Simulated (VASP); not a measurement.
# ZrSe2: structure and properties in VASP, part 5 of 7

Aim: relax ZrSe2 with optB86b-vdW, compute its properties on that cell and hold them against experiment. The start is a cell from a database of measured crystal structures.

VASP 6.6.1, plane waves and PAW; the level of theory is named at each step.

So far, gap on the k-mesh (eV): step 2 (full relaxation (optB86b-vdW)) 0.238; step 3 (second relaxation) 0.236; step 4 (single point with fields (optB86b-vdW)) 0.236; step 6 (density of states (optB86b-vdW)) 0.173; step 8 (optical spectrum (optB86b-vdW)) 0.173. The relaxed cell has a = 3.765, c = 6.143 Å (conventional setting).

The database entry behind the starting cell differs from later determinations by our own check (c about 0.8 % long), so it need not match the best structure at ambient conditions.

## (9) Bands along the symmetry lines (optB86b-vdW + SOC)

This step: optB86b-vdW, spin-orbit coupling; plane waves and PAW (Zr_sv, Se) (VASP 6.6.1).

The mesh alone shows little of the dispersion and can miss band extrema, so KPOINTS_OPT adds a path through the symmetry points after the self-consistent cycle. Spin-orbit coupling needs spinors and the noncollinear program, where each band holds one electron.

INCAR reads:

```
SYSTEM = ZrSe2
PREC = Accurate
ENCUT = 400
EDIFF = 1E-06
NELM = 100
ISMEAR = 0
SIGMA = 0.05
LREAL = .FALSE.
ALGO = Normal
GGA = MK
AGGAC = 0
LUSE_VDW = .TRUE.
PARAM1 = 0.1234
PARAM2 = 1
LASPH = .TRUE.
LNONCOLLINEAR = .TRUE.
MAGMOM = 0 0 0 0 0 0 0 0 0
NBANDS = 36
GGA_COMPAT = .FALSE.
LSORBIT = .TRUE.
LMAXMIX = 4
LORBIT = 11
LWAVE = .FALSE.
LCHARG = .FALSE.
KPAR = 2
```

POSCAR reads:

```
ZrSe2
1.0
    3.7651855596      0.0000000000      0.0000000000
   -1.8825927798      3.2607463446      0.0000000000
    0.0000000000      0.0000000000      6.1426779831
Zr Se
1 2
Direct
    0.0000000000      0.0000000000      0.0000000000
    0.3333333333      0.6666666667      0.2594874620
    0.6666666667      0.3333333333      0.7405125380
```

KPOINTS reads:

```
Automatic mesh
0
Gamma
6 6 3
0 0 0
```

KPOINTS_OPT reads:

```
Line mode
16
Line-mode
Reciprocal
  0.00000000   0.00000000   0.00000000 GAMMA
  0.50000000   0.00000000   0.00000000 M

  0.50000000   0.00000000   0.00000000 M
  0.33333333   0.33333333   0.00000000 K

  0.33333333   0.33333333   0.00000000 K
  0.00000000   0.00000000   0.00000000 GAMMA

  0.00000000   0.00000000   0.00000000 GAMMA
  0.00000000   0.00000000   0.50000000 A

  0.00000000   0.00000000   0.50000000 A
  0.50000000   0.00000000   0.50000000 L

  0.50000000   0.00000000   0.50000000 L
  0.33333333   0.33333333   0.50000000 H

  0.33333333   0.33333333   0.50000000 H
  0.00000000   0.00000000   0.50000000 A

  0.50000000   0.00000000   0.50000000 L
  0.50000000   0.00000000   0.00000000 M

  0.33333333   0.33333333   0.00000000 K
  0.33333333   0.33333333   0.50000000 H
```

PAW data sets: Zr_sv and Se (PBE family, release 64).

Run with:

```
> mpirun -np 2 vasp_ncl
```

Log:

```text
[... set-up lines as in an earlier step ...]
 entering main loop
       N       E                     dE             d eps       ncg     rms          rms(c)
DAV:   1     0.167726964988E+03    0.16773E+03   -0.96365E+03  1224   0.995E+02
DAV:   2    -0.290300285142E+01   -0.17063E+03   -0.16280E+03  1560   0.274E+02
DAV:   3    -0.149935012295E+02   -0.12090E+02   -0.11942E+02  1828   0.632E+01
DAV:   4    -0.157678396247E+02   -0.77434E+00   -0.77159E+00  1824   0.126E+01
DAV:   5    -0.157902149981E+02   -0.22375E-01   -0.22372E-01  1704   0.170E+00    0.135E+01
DAV:   6    -0.142003197425E+02    0.15899E+01   -0.27889E+00  1340   0.129E+01    0.532E+00
DAV:   7    -0.141493025526E+02    0.51017E-01   -0.50371E-01  1612   0.394E+00    0.270E+00
DAV:   8    -0.141494429618E+02   -0.14041E-03   -0.89222E-02  1548   0.175E+00    0.637E-01
DAV:   9    -0.141506208764E+02   -0.11779E-02   -0.80290E-03  1448   0.637E-01    0.396E-01
DAV:  10    -0.141509433063E+02   -0.32243E-03   -0.87351E-04  1824   0.215E-01    0.110E-01
DAV:  11    -0.141510254321E+02   -0.82126E-04   -0.12581E-04  1396   0.902E-02    0.465E-02
DAV:  12    -0.141510204391E+02    0.49930E-05   -0.90345E-06  1496   0.226E-02    0.104E-02
DAV:  13    -0.141510244484E+02   -0.40093E-05   -0.42046E-06  1388   0.157E-02    0.462E-03
DAV:  14    -0.141510249064E+02   -0.45801E-06   -0.34157E-07   868   0.421E-03
   1 F= -.14151025E+02 E0= -.14150857E+02  d E =-.335635E-03  mag=     0.0000    -0.0000     0.0000
 Start KPOINTS_OPT (optional k-point list driver)
k-point batch [1-17\144]
       N       E                     dE             ncg
DAV:   1    -0.102857864869E+04   -0.62380E+04     1296
DAV:   2    -0.376421401828E+04   -0.27356E+04     1488
DAV:   3    -0.396774719372E+04   -0.20353E+03     1760
DAV:   4    -0.398217989995E+04   -0.14433E+02     1836
DAV:   5    -0.398251755751E+04   -0.33766E+00     1668
DAV:   6    -0.398252247740E+04   -0.49199E-02     1772
DAV:   7    -0.398252253915E+04   -0.61746E-04     1676
DAV:   8    -0.398252254053E+04   -0.13842E-05     1428
DAV:   9    -0.398252254060E+04   -0.68459E-07     1116
[...]
k-point batch [137-144\144]
       N       E                     dE             ncg
DAV:   1     0.591739742478E+04   -0.67538E+04      616
DAV:   2     0.472104816265E+04   -0.11963E+04      700
DAV:   3     0.463497831922E+04   -0.86070E+02      864
DAV:   4     0.462937495978E+04   -0.56034E+01      832
DAV:   5     0.462924628282E+04   -0.12868E+00      824
DAV:   6     0.462924464326E+04   -0.16396E-02      760
DAV:   7     0.462924461379E+04   -0.29479E-04      864
DAV:   8     0.462924461326E+04   -0.52272E-06      608
```

Wall time 6.7 min (2 MPI ranks of Intel Xeon Platinum 8488C (Sapphire Rapids), shared host); peak memory 1.1 GiB; 12 min of CPU time.

OUTCAR, selected parts (step 9):

```text
   k-points           NKPTS =     17   k-points in BZ     NKDIM =     17   number of bands    NBANDS=     36

   NELECT =      24.0000    total number of electrons

 E-fermi :   4.6982

 k-point     1 :       0.0000    0.0000    0.0000
  band No.  band energies     occupation
    ...
     20       4.1607      1.00000
     21       4.6285      0.97552
     22       4.6285      0.97552
     23       4.6516      0.90596
     24       4.6516      0.90596
     25       5.4964      0.00000
     26       5.4964      0.00000
     27       5.5085      0.00000
     28       5.5085      0.00000
     29       5.8565      0.00000
    ...

Total vdW correction in eV:      3.6477845

  Total        0.0649289      0.0649289     -0.0322243      0.0000000      0.0000000     -0.0000000
  in kB        1.3793909      1.3793909     -0.6845931      0.0000000      0.0000000     -0.0000000
  external PRESSURE =       0.6913962 kB  Pullay stress =       0.0000000 kB

 POSITION                                       TOTAL-FORCE (eV/Angst)
 -----------------------------------------------------------------------------------
      0.00000      0.00000      0.00000        -0.000000      0.000000      0.000000
     -0.00000      2.17383      1.59395         0.000000      0.000000     -0.003051
      1.88259      1.08692      4.54873         0.000000     -0.000000      0.003051
 -----------------------------------------------------------------------------------
    total drift:                                0.000000     -0.000000     -0.000000

  FREE ENERGIE OF THE ION-ELECTRON SYSTEM (eV)
  ---------------------------------------------------
  free  energy   TOTEN  =       -14.1510249064 eV

  energy  without entropy=      -14.1506892711  energy(sigma->0) =      -14.15085709

Total vdW correction in eV:      3.6477832

 Spin-Orbit-Coupling matrix elements
 Ion:    1  E_soc:     -0.1421120
 Ion:    2  E_soc:     -0.0399565
 Ion:    3  E_soc:     -0.0399565

 magnetization (x)
# of ion       s       p       d       tot
------------------------------------------
    1        0.000   0.000   0.000   0.000
    2       -0.000   0.000   0.000   0.000
    3        0.000   0.000   0.000   0.000
--------------------------------------------------
tot         -0.000   0.000   0.000   0.000

 magnetization (y)
# of ion       s       p       d       tot
------------------------------------------
    1        0.000   0.000   0.000   0.000
    2       -0.000   0.000   0.000  -0.000
    3       -0.000   0.000   0.000  -0.000
--------------------------------------------------
tot         -0.000   0.000   0.000  -0.000

 magnetization (z)
# of ion       s       p       d       tot
------------------------------------------
    1       -0.000   0.000  -0.000  -0.000
    2        0.000   0.000   0.000   0.000
    3        0.000   0.000   0.000   0.000
--------------------------------------------------
tot         -0.000   0.000  -0.000  -0.000

[... 6 parts as in an earlier step ...]

[... 10 further parts left out ...]
```

The k-mesh is coarse for a metal.

Numbers from this step:

```yaml
scf_cycles: 14
irreducible_k_points: 17
free_energy_toten: -14.15 eV
energy_at_zero_smearing: -14.15 eV
fermi_energy: 4.698 eV
pressure: 0.06914 GPa
metallic: yes
```

On-site spin-orbit energy by atom:

```tsv
atom	on-site spin-orbit energy (eV)
Zr1	-0.142
Se2	-0.040
Se3	-0.040
```

Electronic bands along the path, in eV, zero at the Fermi level; # counts the bands kept:

```tsv
point	#7	#8	#9	#10	#11	#12	#13	#14
Γ	-0.54	-0.54	-0.07	-0.07	-0.05	-0.05	0.80	0.80
0.53 of the way	-2.62	-2.62	-1.41	-1.41	-1.07	-1.07	0.49	0.49
M	-2.66	-2.66	-2.52	-2.52	-1.58	-1.58	0.20	0.20
0.47 of the way	-2.72	-2.72	-2.59	-2.59	-2.09	-2.09	1.01	1.01
K	-2.62	-2.62	-2.58	-2.58	-2.00	-2.00	1.55	1.55
0.53 of the way	-2.56	-2.56	-1.96	-1.96	-0.92	-0.92	0.93	0.93
Γ	-0.54	-0.54	-0.07	-0.07	-0.05	-0.05	0.80	0.80
0.47 of the way	-1.27	-1.27	-0.44	-0.44	-0.17	-0.17	0.79	0.79
A	-2.54	-2.54	-0.59	-0.59	-0.29	-0.29	0.77	0.77
0.47 of the way	-2.44	-2.44	-1.42	-1.42	-1.18	-1.18	0.56	0.56
L	-2.80	-2.80	-1.34	-1.34	-1.04	-1.04	-0.03	-0.03
0.47 of the way	-2.78	-2.78	-2.12	-2.12	-1.54	-1.54	0.64	0.64
H	-2.76	-2.76	-2.30	-2.30	-2.26	-2.26	1.60	1.60
0.47 of the way	-2.28	-2.28	-2.17	-2.17	-1.37	-1.37	1.19	1.19
A	-2.54	-2.54	-0.59	-0.59	-0.29	-0.29	0.77	0.77
jump to L	-2.80	-2.80	-1.34	-1.34	-1.04	-1.04	-0.03	-0.03
0.47 of the way	-2.76	-2.76	-1.81	-1.81	-1.32	-1.32	0.12	0.12
M	-2.66	-2.66	-2.52	-2.52	-1.58	-1.58	0.20	0.20
jump to K	-2.62	-2.62	-2.58	-2.58	-2.00	-2.00	1.55	1.55
0.53 of the way	-2.46	-2.46	-2.43	-2.43	-2.32	-2.32	1.58	1.58
H	-2.76	-2.76	-2.30	-2.30	-2.26	-2.26	1.60	1.60
```

Of the projections kept (Zr, Se), the largest for each band there; the rest of the weight can lie on other orbitals:

```tsv
point	#7	#8	#9	#10	#11	#12	#13	#14
Γ	Se 0.98	Se 0.98	Se 0.98	Se 0.98	Se 0.99	Se 0.99	Zr 0.95	Zr 0.95
M	Se 0.57	Se 0.57	Se 0.93	Se 0.93	Se 0.95	Se 0.95	Zr 0.75	Zr 0.75
K	Se 0.74	Se 0.74	Se 0.73	Se 0.73	Se 0.92	Se 0.92	Zr 0.94	Zr 0.94
Γ	Se 0.98	Se 0.98	Se 0.98	Se 0.98	Se 0.99	Se 0.99	Zr 0.95	Zr 0.95
A	Se 0.98	Se 0.98	Se 0.98	Se 0.98	Se 0.98	Se 0.98	Zr 0.95	Zr 0.95
L	Se 0.62	Se 0.62	Se 0.95	Se 0.95	Se 0.95	Se 0.95	Zr 0.84	Zr 0.84
```

At the points sampled the bands stay 0.02 eV apart, which the smearing bridges, so the run fills both edges in part.

## (10) Starting orbitals for the hybrid

This step: PBEsol; plane waves and PAW (Zr_sv, Se) (VASP 6.6.1).

A hybrid converges badly from random orbitals, so a cheap semilocal run writes a WAVECAR on the same mesh first.

INCAR reads:

```
SYSTEM = ZrSe2
PREC = Accurate
ENCUT = 400
EDIFF = 1E-05
NELM = 100
ISMEAR = 0
SIGMA = 0.05
LREAL = .FALSE.
ALGO = Normal
GGA = PS
NBANDS = 18
LASPH = .TRUE.
LORBIT = 11
LWAVE = .TRUE.
LCHARG = .FALSE.
KPAR = 2
```

POSCAR is that of step 9.

KPOINTS reads:

```
Automatic mesh
0
Gamma
4 4 3
0 0 0
```

Run with:

```
> mpirun -np 2 vasp_std
```

Log:

```text
[banner, memory and clock lines left out]
running    2 mpi-ranks, on    1 nodes
 distrk:  each k-point on    1 cores,    2 groups
 distr:  one band on    1 cores,    1 groups

 POSCAR found type information on POSCAR ZrSe
 POSCAR found :  2 types and       3 ions
 [... a notice as in an earlier step ...]

 LDA part: xc-table for (Slater+PW92), standard interpolation
 POSCAR, INCAR and KPOINTS ok, starting setup
 FFT: planning ... GRIDC
 FFT: planning ... GRID_SOFT
 FFT: planning ... GRID
 WAVECAR not read
 entering main loop
       N       E                     dE             d eps       ncg     rms          rms(c)
DAV:   1     0.144814457222E+03    0.14481E+03   -0.10006E+04   324   0.991E+02
DAV:   2    -0.148168908028E+02   -0.15963E+03   -0.15676E+03   432   0.256E+02
DAV:   3    -0.222460326965E+02   -0.74291E+01   -0.73923E+01   540   0.518E+01
DAV:   4    -0.223573017495E+02   -0.11127E+00   -0.11118E+00   446   0.584E+00
DAV:   5    -0.223601278721E+02   -0.28261E-02   -0.28259E-02   496   0.673E-01    0.134E+01
DAV:   6    -0.207781543882E+02    0.15820E+01   -0.51604E+00   370   0.127E+01    0.540E+00
DAV:   7    -0.206967193846E+02    0.81435E-01   -0.47832E-01   390   0.376E+00    0.258E+00
DAV:   8    -0.206869970584E+02    0.97223E-02   -0.90811E-02   412   0.176E+00    0.476E-01
DAV:   9    -0.206870598073E+02   -0.62749E-04   -0.10214E-02   356   0.717E-01    0.245E-01
DAV:  10    -0.206871983478E+02   -0.13854E-03   -0.95129E-04   510   0.225E-01    0.875E-02
DAV:  11    -0.206871736243E+02    0.24723E-04   -0.28724E-05   380   0.348E-02    0.258E-02
DAV:  12    -0.206871768289E+02   -0.32046E-05   -0.15916E-05   248   0.257E-02
   1 F= -.20687177E+02 E0= -.20687119E+02  d E =-.116552E-03
 writing wavefunctions
```

Run time: 9.4 s. Hardware: 2 MPI ranks; peak memory 0.33 GiB.

OUTCAR, selected parts (step 10):

```text
   k-points           NKPTS =      9   k-points in BZ     NKDIM =      9   number of bands    NBANDS=     18

   NELECT =      24.0000    total number of electrons

 E-fermi :   4.5731

 k-point     1 :       0.0000    0.0000    0.0000
  band No.  band energies     occupation
    ...
      8       1.8197      2.00000
      9       1.8197      2.00000
     10       4.4600      1.99861
     11       4.4600      1.99861
     12       4.4935      1.97558
     13       5.4252      0.00000
     14       5.4252      0.00000
     15       5.7512      0.00000
     16       8.5540      0.00000
     17       8.5540      0.00000
    ...

  Total       -0.4977822     -0.4977822     -0.8261117      0.0000000      0.0000000     -0.0000000
  in kB      -10.5752056    -10.5752056    -17.5504480      0.0000000      0.0000000     -0.0000000
  external PRESSURE =     -12.9002864 kB  Pullay stress =       0.0000000 kB

 POSITION                                       TOTAL-FORCE (eV/Angst)
 -----------------------------------------------------------------------------------
      0.00000      0.00000      0.00000        -0.000000      0.000000      0.000000
     -0.00000      2.17383      1.59395        -0.000000     -0.000000     -0.244485
      1.88259      1.08692      4.54873         0.000000      0.000000      0.244485
 -----------------------------------------------------------------------------------
    total drift:                                0.000000     -0.000000      0.000000

  FREE ENERGIE OF THE ION-ELECTRON SYSTEM (eV)
  ---------------------------------------------------
  free  energy   TOTEN  =       -20.6871768289 eV

  energy  without entropy=      -20.6870602765  energy(sigma->0) =      -20.68711855

[... 6 parts as in an earlier step ...]

[... 10 further parts left out ...]
```

A gap read on the k-mesh alone can miss the band edges.

Numbers from this step:

```
SCF cycles                     : 12
bands                          : 18
irreducible k-points           : 9
free energy (TOTEN)            : -20.69 eV
energy at zero smearing        : -20.69 eV
Fermi energy                   : 4.573 eV
pressure                       : -1.290 GPa
metallic                       : no
conduction bottom at k         : 0.5, 0, 0.3333
gap on the k-mesh              : 0.1799 eV
least direct gap on the k-mesh : 0.9317 eV
```

Force by atom:

```tsv
atom	x (eV/Å)	y (eV/Å)	z (eV/Å)	size
Zr1	0.000	0.000	0.000	0.000
Se2	0.000	0.000	-0.244	0.244
Se3	0.000	0.000	0.244	0.244
```

[end of part 5 of 7]

[Lines on the potential files, build, host, timing and source positions are cut from VASP's logs without a mark.]

[Logs are printed without paths, hosts, clocks, repeated set-up lines and the standing remarks that a program may print on its own settings, such as how far it seeks lower states.]

[Hosts, paths, dates, database ids (printed as entryN), source tags and the programs' standing remarks are cut or masked in the printed files.]

[A measured line is paired with the nearest computed mode of its activity, which favours agreement.]

[In band tables of VASP the shares of atoms and orbitals are scaled to a sum of 1 inside the atoms' spheres.]
